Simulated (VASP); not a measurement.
# CdAg in VASP: notebook

CdAg is run at these levels: PBEsol; tasks: electric field gradients.

All numbers are computed with VASP 6.6.1; they aren't measurements. Logs are shortened: lines on timing, memory, paths and dates and some standing lists are left out, and cuts for length are marked.

### 1 The cell of the first run

It takes space group P4/mmm (No. 123, tetragonal). The conventional cell has a = 3.397 Å, b = 3.397 Å, c = 3.330 Å, α = 90.00°, β = 90.00°, γ = 90.00°. Within 3.8 Å of Cd (site symmetry 4/mmm) lie 8 Ag at 2.92 Å and 6 Cd at 3.33 to 3.40 Å. Ag (site symmetry 4/mmm) has 8 Cd at 2.92 Å and 6 Ag at 3.33 to 3.40 Å within 3.8 Å.

### 2 Electric field gradients, PBEsol (equal xx and yy strain of +2 %)

Input file INCAR:

```
SYSTEM = CdAg
ALGO = Normal ; EDIFF = 1E-8
ENCUT = 520 ; GGA = PS
ISIF = 2 ; ISMEAR = -1
LASPH = .True. ; LCHARG = .False.
LEFG = .True. ; LREAL = .False.
LWAVE = .False. ; NBANDS = 18
NELM = 80 ; PREC = Accurate
SIGMA = 0.05
```

Input file KPOINTS:

```
k-points
0
Gamma
  12 12 12
  0 0 0
```

Input file POSCAR:

```
CdAg
1.0
    3.3966000000      0.0000000000      0.0000000000
    0.0000000000      3.3966000000      0.0000000000
    0.0000000000      0.0000000000      3.3300000000
Cd Ag
1 1
Direct
    0.5000000000      0.5000000000      0.5000000000
    0.0000000000      0.0000000000      0.0000000000
```

Potentials or basis: VASP PAW PBE potentials, release 64 (Cd, Ag).

Launch:

```sh
$ cat potpaw_PBE.64/Cd/POTCAR potpaw_PBE.64/Ag/POTCAR > POTCAR
$ mpirun -np 1 vasp_std > vasp.out
```

OUTCAR:

```text
SYSTEM = CdAg
   EDIFF = 1E-8
   ENCUT = 520
   GGA = PS
   ISIF = 2
   ISMEAR = -1
   LASPH = .True.
   LREAL = .False.
   NELM = 80
   PREC = Accurate

 ion  position               nearest neighbor table
   1  0.500  0.500  0.500-   2 2.92   2 2.92   2 2.92   2 2.92   2 2.92   2 2.92   2 2.92   2 2.92

   2  0.000  0.000  0.000-   1 2.92   1 2.92   1 2.92   1 2.92   1 2.92   1 2.92   1 2.92   1 2.92

  LATTYP: Found a simple tetragonal cell.
 ALAT       =     3.3966000000
 C/A-ratio  =     0.9803921569

  Lattice vectors:

 A1 = (   3.3966000000,   0.0000000000,   0.0000000000)
 A2 = (   0.0000000000,   3.3966000000,   0.0000000000)
 A3 = (   0.0000000000,   0.0000000000,   3.3300000000)

Analysis of symmetry for initial positions (statically):
=====================================================================
 Subroutine PRICEL returns:
 Original cell was already a primitive cell.

 Routine SETGRP: Setting up the symmetry group for a
 simple tetragonal supercell.

 Subroutine GETGRP returns: Found 16 space group operations
 (whereof 16 operations were pure point group operations)
 out of a pool of 16 trial point group operations.

The static configuration has the point symmetry D_4h.

Analysis of symmetry for dynamics (positions and initial velocities):
=====================================================================
 Subroutine PRICEL returns:
 Original cell was already a primitive cell.

 Routine SETGRP: Setting up the symmetry group for a
 simple tetragonal supercell.

 Subroutine GETGRP returns: Found 16 space group operations
 (whereof 16 operations were pure point group operations)
 out of a pool of 16 trial point group operations.

The dynamic configuration has the point symmetry D_4h.

 Subroutine INISYM returns: Found 16 space group operations
 (whereof 16 operations are pure point group operations),
 and found     1 'primitive' translations

----------------------------------------------------------------------------------------

                                     Primitive cell

  volume of cell :      38.4178

  direct lattice vectors                    reciprocal lattice vectors
[... 121 lines left out ...]
 maximum number of plane-waves:      1050
 NGX is ok and might be reduce to    28
   NGX = 13   NGY = 13   NGZ = 13

 number of electron      22.9999996 magnetization

 Free energy of the ion-electron system (eV)
  ---------------------------------------------------
  ext. energy  EPLUGINS =         0.00000000
  ---------------------------------------------------
  free energy    TOTEN  =        -4.62391117 eV

  energy without entropy =       -4.61864852  energy(sigma->0) =       -4.62127985

 E-fermi :   5.2060     XC(G=0): -11.7996

 val. band max:        5.2053284647   @ k =   0.4167   0.1667   0.4167
 cond. band min:       5.2199796692   @ k =   0.4167   0.2500   0.5000
 fundamental gap:      0.0146512045
 Fermi energy:         5.2060211479

 k-point     1 :       0.0000    0.0000    0.0000
  band No.  band energies     occupation
      1      -3.9895      2.00000
      2      -3.9689      2.00000
      3      -3.3560      2.00000
      4      -3.3247      2.00000
      5      -3.3247      2.00000
      6      -3.2863      2.00000
[... 481 lines left out ...]
      5      -3.1747      2.00000
      6      -0.5427      2.00000
[... 10 lines left out ...]
     17      17.6588      0.00000
     18      17.9794      0.00000

 [... further k-points ...]

------------------------ aborting loop because EDIFF is reached ----------------------------------------

  FORCE on cell =-STRESS in cart. coord.  units (eV):
  Direction    XX          YY          ZZ          XY          YZ          ZX
  --------------------------------------------------------------------------------------
  -------------------------------------------------------------------------------------
  Total       -1.0999234     -1.0999234     -0.9822685      0.0000000     -0.0000000      0.0000000
  in kB      -45.8711862    -45.8711862    -40.9645104      0.0000000     -0.0000000      0.0000000
  external PRESSURE =     -44.2356276 kB  Pullay stress =       0.0000000 kB

 VOLUME and BASIS-vectors are now :
 -----------------------------------------------------------------------------
  energy-cutoff  :      520.00
  volume of cell :       38.42
      direct lattice vectors                 reciprocal lattice vectors
     3.396600000  0.000000000  0.000000000     0.294412059  0.000000000  0.000000000
     0.000000000  3.396600000  0.000000000     0.000000000  0.294412059  0.000000000
     0.000000000  0.000000000  3.330000000     0.000000000  0.000000000  0.300300300

 POSITION                                       TOTAL-FORCE (eV/Angst)
 -----------------------------------------------------------------------------------
      1.69830      1.69830      1.66500         0.000000      0.000000      0.000000
      0.00000      0.00000      0.00000         0.000000      0.000000      0.000000
 -----------------------------------------------------------------------------------
    total drift:                                0.000000      0.000000      0.000000

  FREE ENERGIE OF THE ION-ELECTRON SYSTEM (eV)
  ---------------------------------------------------
  free  energy   TOTEN  =        -4.6239111725 eV

  energy  without entropy=       -4.6186485225  energy(sigma->0) =       -4.62127985

 Electric field gradients (V/A^2)
---------------------------------------------------------------------
 ion       V_xx      V_yy      V_zz      V_xy      V_xz      V_yz
---------------------------------------------------------------------
   1       1.488     1.488    -2.976     0.000     0.000    -0.000
   2       2.224     2.224    -4.448    -0.000     0.000    -0.000
---------------------------------------------------------------------

 Electric field gradients after diagonalization (V/A^2)
 (convention: |V_zz| > |V_xx| > |V_yy|)
----------------------------------------------------------------------
 ion       V_xx      V_yy      V_zz     asymmetry (V_yy - V_xx)/ V_zz
----------------------------------------------------------------------
   1       1.488     1.488    -2.976       0.000
   2       2.224     2.224    -4.448       0.000
----------------------------------------------------------------------

           NMR quadrupolar parameters

 Cq : quadrupolar parameter    Cq=e*Q*V_zz/h
 eta: asymmetry parameters     (V_yy - V_xx)/ V_zz
 Q  : nuclear electric quadrupole moment in mb (millibarn)
----------------------------------------------------------------------
 ion       Cq(MHz)       eta       Q (mb)
----------------------------------------------------------------------
   1      -0.007       0.000       1.000
   2      -0.011       0.000       1.000
----------------------------------------------------------------------
```

Wall time 3.1 min (1 thread of AMD EPYC 7R43 (Zen 3), shared host); peak memory 0.23 GiB.

Results:

| Item | Value |
| --- | --- |
| Free energy | -4.6239 eV |
| Pressure | -4.4 GPa |
| Band gap on the k mesh | zero (an odd number of electrons rules out a gap without spin polarisation) |
| Largest electric field gradient by atom | Cd -3.0; Ag -4.4 V/Å² |

Electric field gradients, principal values (V/Å²):
| atom | least | middle | greatest (by size) |
| --- | --- | --- | --- |
| 1 Cd | 1.488 | 1.488 | -2.976 |
| 2 Ag | 2.224 | 2.224 | -4.448 |

Caveat: the cell differs from its parent crystal (equal xx and yy strain of +2 %); the cell stands under tension; without QUAD_EFG the Cq values of the log hold for a quadrupole moment of 1 mb, not for the nuclei; the PAW data sets were made with another functional, which shifts forces and pressure a little.

### 3 Electric field gradients, PBEsol (17.36 Å³/atom)

This run uses another cell than the first one, of 17.36 Å³/atom.

Input file INCAR:

```
SYSTEM = CdAg
PREC = Accurate ; ENCUT = 520
EDIFF = 1E-8 ; ISMEAR = -1
SIGMA = 0.05 ; LREAL = .FALSE.
LASPH = .TRUE. ; NELM = 60
ALGO = Normal ; ISIF = 2
LWAVE = .FALSE. ; LCHARG = .FALSE.
GGA = PS ; LEFG = .TRUE.
NBANDS = 18
```

Input file KPOINTS:

```
Automatic mesh
0
G
  12 12 12
  0 0 0
```

Input file POSCAR:

```
CdAg
1.0
    3.2620217420      0.0000000000      0.0000000000
    0.0000000000      3.2620217420      0.0000000000
    0.0000000000      0.0000000000      3.2620217420
Cd Ag
1 1
Direct
    0.5000000000      0.5000000000      0.5000000000
    0.0000000000      0.0000000000      0.0000000000
```

Potentials or basis: VASP PAW PBE potentials, release 64 (Cd, Ag).

Launch:

```sh
$ cat potpaw_PBE.64/Cd/POTCAR potpaw_PBE.64/Ag/POTCAR > POTCAR
$ mpirun -np 1 vasp_std > vasp.out
```

OUTCAR:

```text
SYSTEM = CdAg
   PREC = Accurate
   ENCUT = 520
   EDIFF = 1E-8
   ISMEAR = -1
   LREAL = .FALSE.
   LASPH = .TRUE.
   NELM = 60
   ISIF = 2
   GGA = PS

 ion  position               nearest neighbor table
   1  0.500  0.500  0.500-   2 2.82   2 2.82   2 2.82   2 2.82   2 2.82   2 2.82   2 2.82   2 2.82

   2  0.000  0.000  0.000-   1 2.82   1 2.82   1 2.82   1 2.82   1 2.82   1 2.82   1 2.82   1 2.82

  LATTYP: Found a simple cubic cell.
 ALAT       =     3.2620217420

  Lattice vectors:

 A1 = (   3.2620217420,   0.0000000000,   0.0000000000)
[... 717 lines left out ...]
  free  energy   TOTEN  =        -4.6271050946 eV

  energy  without entropy=       -4.6226447439  energy(sigma->0) =       -4.62487492

 Electric field gradients (V/A^2)
---------------------------------------------------------------------
 ion       V_xx      V_yy      V_zz      V_xy      V_xz      V_yz
---------------------------------------------------------------------
   1      -0.000     0.000    -0.000     0.000     0.000    -0.000
   2       0.000     0.000     0.000     0.000    -0.000    -0.000
---------------------------------------------------------------------

 Electric field gradients after diagonalization (V/A^2)
 (convention: |V_zz| > |V_xx| > |V_yy|)
----------------------------------------------------------------------
 ion       V_xx      V_yy      V_zz     asymmetry (V_yy - V_xx)/ V_zz
----------------------------------------------------------------------
   1      -0.000     0.000    -0.000      -0.470
   2       0.000     0.000     0.000      -0.034
----------------------------------------------------------------------

           NMR quadrupolar parameters

 Cq : quadrupolar parameter    Cq=e*Q*V_zz/h
 eta: asymmetry parameters     (V_yy - V_xx)/ V_zz
 Q  : nuclear electric quadrupole moment in mb (millibarn)
----------------------------------------------------------------------
 ion       Cq(MHz)       eta       Q (mb)
----------------------------------------------------------------------
   1      -0.000      -0.470       1.000
   2       0.000      -0.034       1.000
----------------------------------------------------------------------
```

stdout:

```text
POSCAR found type information on POSCAR CdAg
 POSCAR found :  2 types and       2 ions
 scaLAPACK will be used
 -----------------------------------------------------------------------------
|                                                                             |
|                                                                             |
|     You enforced a specific xc type in the INCAR file but a different       |
|     I HOPE YOU KNOW WHAT YOU ARE DOING!                                     |
|                                                                             |
 -----------------------------------------------------------------------------

 LDA part: xc-table for (Slater+PW92), standard interpolation
 POSCAR, INCAR and KPOINTS ok, starting setup
 FFT: planning ... GRIDC
 FFT: planning ... GRID_SOFT
 FFT: planning ... GRID
 WAVECAR not read
 entering main loop
ion   1

ion   2
```

Wall time 47 s (1 thread of Intel Xeon 8259CL, shared host); peak memory 0.18 GiB.

Results:

- Free energy: -4.6271 eV
- Pressure: 5.2 GPa
- Band gap on the k mesh: zero (an odd number of electrons rules out a gap without spin polarisation)
- Largest electric field gradient by atom: zero within the noise of the run

Caveat: the cell stands under pressure; the PAW data sets were made with another functional, which shifts forces and pressure a little.

[end of part 1 of 2]
